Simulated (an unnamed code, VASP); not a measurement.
## Cross-check of WCl6 (R-3) between VASP and the unnamed code

Aim: how closely do two programs agree when they are given the same cell, functional and k mesh? The cell is taken from a series of runs on this material, whose earlier steps may have relaxed, scaled, displaced or heated it; both programs get it as it stands.

Program: the unnamed code. Level of theory: plane waves, with VASP 6.6.1 beside it; r2SCAN. Results are calculated unless marked as measured.

### 1. Set-up

Symmetry: R-3, No. 148, trigonal system. Conventional cell: a = 6.236 Å, b = 6.236 Å, c = 17.011 Å, α = 90.00°, β = 90.00°, γ = 120.00°. W has 6 Cl at 2.29 Å nearest. Nearest to Cl lie 1 W at 2.29 Å. Farther neighbours and most contacts between anions are not listed.

### 2. The unnamed code: relaxation of cell and atoms, r2SCAN

The unnamed code runs on its default PAW (the set named soft_2) files.

The relaxed volume is the usual yardstick between codes: in a stiff, nearly cubic crystal its relative difference is about their pressure difference at one cell divided by the bulk modulus.

Input file input.yaml:

```yaml
crystal:
  lattice:
    - [3.1177769, 1.8000494, 5.670323]
    - [-3.1177769, 1.8000494, 5.670323]
    - [0.0, -3.6000987, 5.670323]
  atoms:
    - { symbol: W, position: [1.0, 0.0, 0.0] }
    - { symbol: Cl, position: [0.77519365, 0.37630156, 0.0819005] }
    - { symbol: Cl, position: [0.22480635, 0.62369844, 0.9180995] }
    - { symbol: Cl, position: [0.37630156, 0.0819005, 0.77519365] }
    - { symbol: Cl, position: [0.0819005, 0.77519365, 0.37630156] }
    - { symbol: Cl, position: [0.62369844, 0.9180995, 0.22480635] }
    - { symbol: Cl, position: [0.9180995, 0.22480635, 0.62369844] }
basis:
  ecutwfc: 500
  xc_grid: 2
hamiltonian:
  xc: r2scan
kpoints:
  mp_grid: { grid: [5, 5, 5] }
scf:
  occupations: { method: fermi_dirac, width: 0.01 }
  max_iter: 150
output:
  forces: true
  stress: true
relax:
  f_tol: 0.01
  max_steps: 60
  cell: {}
checkpoint:
  write: "../r2scan.run"
  compress: false
  write_wavefunctions: false
  write_every: 100000
```

Run with:

```bash
$ dft run input.yaml --threads 1 --pin off --max-ram 2355MiB --backend cpu --events-out ev --progress --plain --runs-dir out
```

Numbers of over 12 decimals in the logs are rounded to 6 here.

The log of the run:

```text
Engine: dft, x86_64-unknown-linux-gnu
Pseudopotentials: kind: paw
Pseudopotential: W, paw, valence charge 14, recommended cutoff 500 eV (meta_gga), W.paw
Pseudopotential: Cl, paw, valence charge 7, recommended cutoff 500 eV (meta_gga), Cl.paw
Functional definition: r2SCAN
  parameter k0 = 0.174
  parameter k1 = 0.065
  parameter a1 = 4.9479
  exchange = r2scan_x(k0 = k0, k1 = k1, a1 = a1)
  correlation = r2scan_c
Crystal: 7 atoms, lattice volume = 190.936 Å³
Basis set: ecut = 500 eV, 4839 PW (Γ), exchange–correlation on 100×100×100 points (8 copies of the dense FFT grid, shifted against one another)
Bands: 35, of which v1, the nominal top of the filled ones, is band 28 counted from 1 (27 counted from 0)
Symmetry: 6 space group operations
Space group: R-3 (ITA 148), of the structure as read, at distance tolerance 5.8e-5 Å
k-points: 23 of 125
Non-local potential: W, projectors of the file, l = 0: 3, l = 1: 2, l = 2: 2, l = 3: 1
Non-local potential: Cl, projectors of the file, l = 0: 2, l = 1: 2, l = 2: 2
PAW form: soft (Blöchl's): semilocal exchange-correlation on the pseudo side does not see the compensation charge
PAW frozen core: W, regenerated for the run's functional (the file was generated under x = pbe(κ = 0.804, μ = 0.219515), c = pbe(β = 0.066725))
PAW frozen core: Cl, regenerated for the run's functional (the file was generated under x = pbe(κ = 0.804, μ = 0.219515), c = pbe(β = 0.066725))
PAW one-centre angular grid: W, 590 points (default); XC on 160 Gauss nodes
PAW one-centre angular grid: Cl, 302 points (default); XC on 160 Gauss nodes
Initial density: superposition of atomic densities (neutral atoms: chi_scale 0, normalization atom), corrected by the library's trained network
Initial wavefunctions: pseudopotential atomic-orbital guess
Functional: x = r2scan, c = r2scan; τ floored in thin density (d = 2e-4 eV/Å³)
SCF iter   1: F=—  HF=-16905.785492 eV  |F-HF|=—  |Δ(HF+E_count)|=         —  Δρ=6.23e-3  dr2=1.51e-1  dr2_τ=9.59e-2  ethr=1.77e-3  ⟨swp⟩=9.0  Hψ=3857  notcnv=0
preconditioner: auto → Resta (q_TF=auto, 2.224 Å⁻¹)  ε∞=4.2  [insulator: Δε(μ)=2.050 eV  Ē_g=10.360 eV  σ=0.010 eV  W_gap=1.00  n_scr=34 (ndim 8)  ℏωp=18.6 eV  f_vac=0.076  D(μ)=0.00/eV (n_scr^D=0)  ε∞_Penn≈4.2]
SCF iter   2: F=—  HF=-16905.802691 eV  |F-HF|=—  |Δ(HF+E_count)|=   1.72e-2  Δρ=3.62e-3  dr2=2.55e-2  dr2_τ=1.01e-2  ethr=2.69e-4  ⟨swp⟩=4.0  Hψ=1837  notcnv=0  defer=46
SCF iter   3: F=—  HF=-16905.799796 eV  |F-HF|=—  |Δ(HF+E_count)|=   2.89e-3  Δρ=1.88e-3  dr2=6.27e-3  dr2_τ=3.75e-4  ethr=4.56e-5  ⟨swp⟩=3.0  Hψ=1394  notcnv=0
automatic band count: iteration 3 solves 33 bands in place of 35: the levels show a gap, and the empty bands left out lie too high to hold charge; the band table lists the bands solved (type scf.n_extra_bands for more)
SCF iter   4: F=—  HF=-16905.799572 eV  |F-HF|=—  |Δ(HF+E_count)|=   2.24e-4  Δρ=7.58e-4  dr2=1.22e-3  dr2_τ=3.32e-5  ethr=1.12e-5  ⟨swp⟩=2.0  Hψ=874  notcnv=0
SCF iter   5: F=—  HF=-16905.799605 eV  |F-HF|=—  |Δ(HF+E_count)|=   3.38e-5  Δρ=1.55e-4  dr2=6.40e-5  dr2_τ=1.64e-6  ethr=2.18e-6  ⟨swp⟩=2.7  Hψ=1327  notcnv=0
SCF iter   6: F=—  HF=-16905.799495 eV  |F-HF|=—  |Δ(HF+E_count)|=   1.11e-4  Δρ=2.11e-5  dr2=1.65e-6  dr2_τ=3.38e-8  ethr=1.14e-7  ⟨swp⟩=2.0  Hψ=1380  notcnv=0
SCF iter   7: F=-16905.799495 eV  HF=-16905.799495 eV  |F-HF|=1.83e-8  |Δ(HF+E_count)|=   5.38e-7  Δρ=3.29e-6  dr2=3.32e-8  dr2_τ=2.91e-9  ethr=1.79e-10  ⟨swp⟩=3.6  Hψ=3640  notcnv=0
SCF 1 converged in 7 iterations: F = -16905.799495 eV  dr2 = 3.32e-8
  greatest PAW one-centre occupation: 0.999 electrons in one spin orbital (limit 2), on the W atom at site 0 (counted from 0), in its partial waves of l = 0
relax step   1: F+E_penalty+E_count = -16905.79949529 eV  Δ(F+E_penalty+E_count) = +0.000e0 eV  max|allowed force component| = 1.405e-2 eV/Å  Δτ_max = 0.0000 Å  P = +0.039 GPa  Ω = 190.936 Å³  (7 SCF iters, dr2 threshold 1.00e-7 eV, accepted)
[...]
relax step   2: F+E_penalty+E_count = -16905.79970930 eV  Δ(F+E_penalty+E_count) = -2.140e-4 eV  max|allowed force component| = 2.144e-2 eV/Å  Δτ_max = 0.0088 Å  P = +0.059 GPa  Ω = 192.567 Å³  energy of the carried Pulay correction = -2.029e-4 eV  (6 SCF iters, dr2 threshold 3.58e-8 eV, accepted)
[...]
relax step   3: F+E_penalty+E_count = -16905.79999005 eV  Δ(F+E_penalty+E_count) = -2.807e-4 eV  max|allowed force component| = 6.209e-3 eV/Å  Δτ_max = 0.0052 Å  P = +0.027 GPa  Ω = 193.078 Å³  energy of the carried Pulay correction = -2.662e-4 eV  (6 SCF iters, dr2 threshold 2.87e-8 eV, accepted)
[...]
relax step   4: F+E_penalty+E_count = -16905.80026067 eV  Δ(F+E_penalty+E_count) = -2.706e-4 eV  max|allowed force component| = 6.192e-3 eV/Å  Δτ_max = 0.0000 Å  P = +0.028 GPa  Ω = 193.078 Å³  stress off target by 2.88e-2 GPa  SCF on the basis re-selected at this cell (its energy is not comparable with the rows above)  (6 SCF iters)
basis re-selected at this cell: Δ(F+E_penalty+E_count) = -2.706e-4 eV, ΔP = +0.000 GPa vs the last step (what re-selecting the basis moved, of the pressure what is left beyond the Pulay correction that the steps carried, after the strain that the cell walked since its last selection, with what the two solves' SCF thresholds leave and, on support functions, any second-order correction that the steps lacked; it is no m [...]
SCF converged after 6 iterations
Free energy (F): -16905.800261 eV
Harris-Foulkes:  -16905.800261 eV  (|F-HF|=1.46e-11)
Internal energy: -16905.800261 eV  (E = F + TS)
E sigma→0 (E₀):  -16905.800261 eV
Fermi energy:    2.144225 eV
--- Per-component energies (eV) ---
  E_band       = -568.302202
  E_kinetic    = 1405.298567
  E_local      = -3676.251101  (includes V_loc(G=0)·N_el)
  E_nonlocal   = 168.446515
  E_hartree    = 1320.004063
  E_xc         = -868.075924
  E_vxc        = -1060.094980  (∫ρ·V_xc dr)
  E_paw        = -12589.568548  (= ΣΔE_a)
  E_vpaw       = -101.472290  (= ΣTr[D̂ρ^β])
  E_aug_tail   = 0.000170  (compensation charges beyond the density's cutoff)
  E_vtau       = 55.762908  (kinetic-family band-sum trace: ∫τ·v_τ [+ j·A + Jᵃ·Aᵃ] dr)
  E_ewald      = -2664.247613
  E_core_change = -1.406390  (= ΣΔE_core)
  E_smearing   = -0.000000  (= −TS)
  E_closure    = 0.000000  (closes the sum)
  Σ components = -16905.800261   (vs F -16905.800261, Δ=0.00e0)
--- Forces (eV/Å), atoms counted from 1 ---
  atom   1  W      0.00000000    -0.00000000    -0.00000000
  atom   2  Cl    -0.00583114    -0.00228448     0.00272789
  atom   3  Cl     0.00583114     0.00228448    -0.00272789
  atom   4  Cl     0.00093716     0.00619215     0.00272789
  atom   5  Cl     0.00489399    -0.00390768     0.00272789
  atom   6  Cl    -0.00093716    -0.00619215    -0.00272789
  atom   7  Cl    -0.00489399     0.00390768    -0.00272789
  max |Σ_I F_I| component: 1.30e-17 eV/Å
--- Stress (GPa, compression-positive) ---
        0.028828      -0.000000       0.000000
        0.000000       0.028828      -0.000000
       -0.000000      -0.000000       0.025663
  P = ⅓ Tr σ = 0.0278 GPa (0.278 kbar)
--- Relaxed structure (3 steps of the walk, 3 accepted, 1 SCFs on fresh bases) ---
  F+E_penalty+E_count = -16905.80026067 eV   max|allowed force component| = 6.192e-3 eV/Å   (the final SCF, on the basis selected at the relaxed cell)
  cell:  # Å, volume = 193.0780 Å³
    - [3.126087, 1.804847, 5.703482]
    - [-3.126087, 1.804847, 5.703482]
    - [0, -3.609695, 5.703482]
  atoms:
    - { symbol: W, position: [1.0, 5.551115123125783e-17, 0.0] }
    - { symbol: Cl, position: [0.775534, 0.374494, 0.082267] }
    - { symbol: Cl, position: [0.224466, 0.625506, 0.917733] }
    - { symbol: Cl, position: [0.374494, 0.082267, 0.775534] }
    - { symbol: Cl, position: [0.082267, 0.775534, 0.374494] }
    - { symbol: Cl, position: [0.625506, 0.917733, 0.224466] }
    - { symbol: Cl, position: [0.917733, 0.224466, 0.625506] }
```

Elapsed: 63 s, on 1 thread of Intel Xeon Platinum 8375C at 2.90GHz (Ice Lake), shared host; peak memory 0.64 GiB.

The column dr2 measures how far the density is from self-consistency, as an energy; F and HF (Harris–Foulkes) agree once it is small.

### 3. VASP: relaxation of cell and atoms, r2SCAN

The same cell, functional, mesh and smearing now go to VASP, with its own data sets.

Lines of VASP's logs that name or quote its potential files are left out.

Input file INCAR:

```
SYSTEM = WCl6
PREC = Accurate
ENCUT = 660
EDIFF = 1E-07
NELM = 120
ISMEAR = -1
SIGMA = 0.01
LREAL = .FALSE.
ALGO = Normal
METAGGA = R2SCAN
LASPH = .TRUE.
NBANDS = 31
LORBIT = 11
LWAVE = .FALSE.
LCHARG = .FALSE.
ISIF = 3
IBRION = 2
NSW = 80
EDIFFG = -0.005
GGA_COMPAT = .FALSE.
NELMIN = 4
EFERMI = MIDGAP
LMIXTAU = .TRUE.
KPAR = 2
```

Input file POSCAR:

```
WCl6
1.0
    3.1177770000      1.8000490000      5.6703230000
   -3.1177770000      1.8000490000      5.6703230000
    0.0000000000     -3.6000990000      5.6703230000
W Cl
1 6
Direct
    0.0000000000      0.0000000000      0.0000000000
    0.7751936162      0.3763015427      0.0819005400
    0.2248063838      0.6236984573      0.9180994600
    0.3763015427      0.0819005400      0.7751936162
    0.0819005400      0.7751936162      0.3763015427
    0.6236984573      0.9180994600      0.2248063838
    0.9180994600      0.2248063838      0.6236984573
```

Input file KPOINTS:

```
Automatic mesh
0
Gamma
5 5 5
0 0 0
```

Potentials, in the order of the species: W and Cl (PBE family, release 64).

Run with:

```bash
$ mpirun -np 2 vasp_std
```

The log of the run:

```text
[banner, memory and clock lines left out]
running    2 mpi-ranks, on    1 nodes
 distrk:  each k-point on    1 cores,    2 groups
 distr:  one band on    1 cores,    1 groups

 POSCAR found type information on POSCAR W Cl
 POSCAR found :  2 types and       7 ions
|                                                                             |
|               ----> ADVICE to this user running VASP <----                  |
|                                                                             |
|     You enforced a specific xc type in the INCAR file but a different       |
|     [... a line on the potential file left out ...]
|     I HOPE YOU KNOW WHAT YOU ARE DOING!                                     |
|                                                                             |

 LDA part: xc-table for (None), standard interpolation
 POSCAR, INCAR and KPOINTS ok, starting setup
 FFT: planning ... GRIDC
 FFT: planning ... GRID_SOFT
 FFT: planning ... GRID
 WAVECAR not read
 entering main loop
       N       E                     dE             d eps       ncg     rms          rms(c)
DAV:   1     0.317252054694E+03    0.31725E+03   -0.23978E+04  1426   0.163E+03
DAV:   2    -0.738080526677E+02   -0.39106E+03   -0.37518E+03  2017   0.292E+02
DAV:   3    -0.109739292931E+03   -0.35931E+02   -0.35643E+02  1748   0.990E+01
DAV:   4    -0.110358493421E+03   -0.61920E+00   -0.61807E+00  1748   0.155E+01
DAV:   5    -0.110374255537E+03   -0.15762E-01   -0.15757E-01  1741   0.247E+00    0.279E+01
DAV:   6    -0.995592736977E+02    0.10815E+02   -0.11924E+01  1722   0.229E+01    0.140E+01
DAV:   7    -0.946986065087E+02    0.48607E+01   -0.42395E+00  1656   0.143E+01    0.990E+00
DAV:   8    -0.942883502164E+02    0.41026E+00   -0.66988E-01  1736   0.617E+00    0.150E+00
DAV:   9    -0.943716872957E+02   -0.83337E-01   -0.69200E-01  1433   0.718E+00    0.185E+00
DAV:  10    -0.948181823179E+02   -0.44650E+00   -0.16281E-01  1440   0.375E+00    0.597E-01
DAV:  11    -0.948162078415E+02    0.19745E-02   -0.16294E-02  1671   0.118E+00    0.396E-01
DAV:  12    -0.948206854243E+02   -0.44776E-02   -0.61231E-03  1643   0.569E-01    0.218E-01
DAV:  13    -0.948220055881E+02   -0.13202E-02   -0.17306E-03  1727   0.342E-01    0.700E-02
DAV:  14    -0.948232853551E+02   -0.12798E-02   -0.16217E-03  1566   0.393E-01    0.467E-02
DAV:  15    -0.948233251374E+02   -0.39782E-04   -0.36817E-04  1580   0.192E-01    0.454E-02
DAV:  16    -0.948234656990E+02   -0.14056E-03   -0.75105E-05  1706   0.822E-02    0.721E-03
DAV:  17    -0.948234853313E+02   -0.19632E-04   -0.30463E-05  1601   0.520E-02    0.439E-03
DAV:  18    -0.948234934059E+02   -0.80747E-05   -0.31463E-06  1727   0.173E-02    0.325E-03
DAV:  19    -0.948234935882E+02   -0.18231E-06   -0.17768E-07  1189   0.407E-03    0.241E-03
DAV:  20    -0.948234936133E+02   -0.25057E-07   -0.21491E-07  1175   0.361E-03
   1 F= -.94823494E+02 E0= -.94823494E+02  d E =-.948235E+02
[... from here on, the cycles between the ionic steps are left out ...]
   2 F= -.94822558E+02 E0= -.94822558E+02  d E =0.935716E-03
   3 F= -.94824213E+02 E0= -.94824213E+02  d E =-.719109E-03
   4 F= -.94824213E+02 E0= -.94824213E+02  d E =-.718917E-03
   5 F= -.94824268E+02 E0= -.94824268E+02  d E =-.554747E-04
   6 F= -.94824301E+02 E0= -.94824301E+02  d E =-.889262E-04
   7 F= -.94824342E+02 E0= -.94824342E+02  d E =-.410092E-04
   8 F= -.94824437E+02 E0= -.94824437E+02  d E =-.135359E-03
   9 F= -.94824502E+02 E0= -.94824502E+02  d E =-.200098E-03
  10 F= -.94824309E+02 E0= -.94824309E+02  d E =0.192473E-03
 trial-energy change:    0.000192  1 .order    0.000180   -0.000085    0.000445
 step:   0.3701(harm=  0.4151)  dis= 0.00014  next Energy=   -94.824508 (dE=-0.608E-05)
 bond charge predicted
       N       E                     dE             d eps       ncg     rms          rms(c)
DAV:   1    -0.948252038783E+02   -0.89487E-03   -0.33996E-02  1636   0.919E-01    0.222E-01
DAV:   2    -0.948246633597E+02    0.54052E-03   -0.19429E-03  1664   0.247E-01    0.160E-01
DAV:   3    -0.948245366076E+02    0.12675E-03   -0.27999E-04  1636   0.123E-01    0.568E-02
DAV:   4    -0.948244939669E+02    0.42641E-04   -0.20626E-04  1629   0.764E-02    0.418E-02
DAV:   5    -0.948244996692E+02   -0.57023E-05   -0.15727E-05  1650   0.313E-02    0.141E-02
DAV:   6    -0.948245037713E+02   -0.41022E-05   -0.31579E-06  1657   0.155E-02    0.569E-03
DAV:   7    -0.948245063822E+02   -0.26109E-05   -0.14971E-06  1664   0.987E-03    0.171E-03
DAV:   8    -0.948245064126E+02   -0.30393E-07   -0.41152E-07  1692   0.534E-03
  11 F= -.94824506E+02 E0= -.94824506E+02  d E =-.485797E-05
 curvature:  -0.44 expect dE=-0.177E-05 dE for cont linesearch -0.935E-07
 trial: gam=-0.05652 g(F)=  0.259E-05 g(S)=  0.141E-05 ort = 0.386E-05 (trialstep = 0.214E+01)
 search vector abs. value=  0.379E-05
 reached required accuracy - stopping structural energy minimisation
```

[end of part 1 of 2]

[Lines on the potential files, build, host, timing and source positions are cut from VASP's logs without a mark.]

[Logs are printed without paths, hosts, clocks, repeated set-up lines and the standing remarks that a program may print on its own settings, such as how far it seeks lower states.]

[Hosts, paths, dates, database ids (printed as entryN), source tags and the programs' standing remarks are cut or masked in the printed files.]

[VASP runs that did not converge can be left out without a line of their own.]
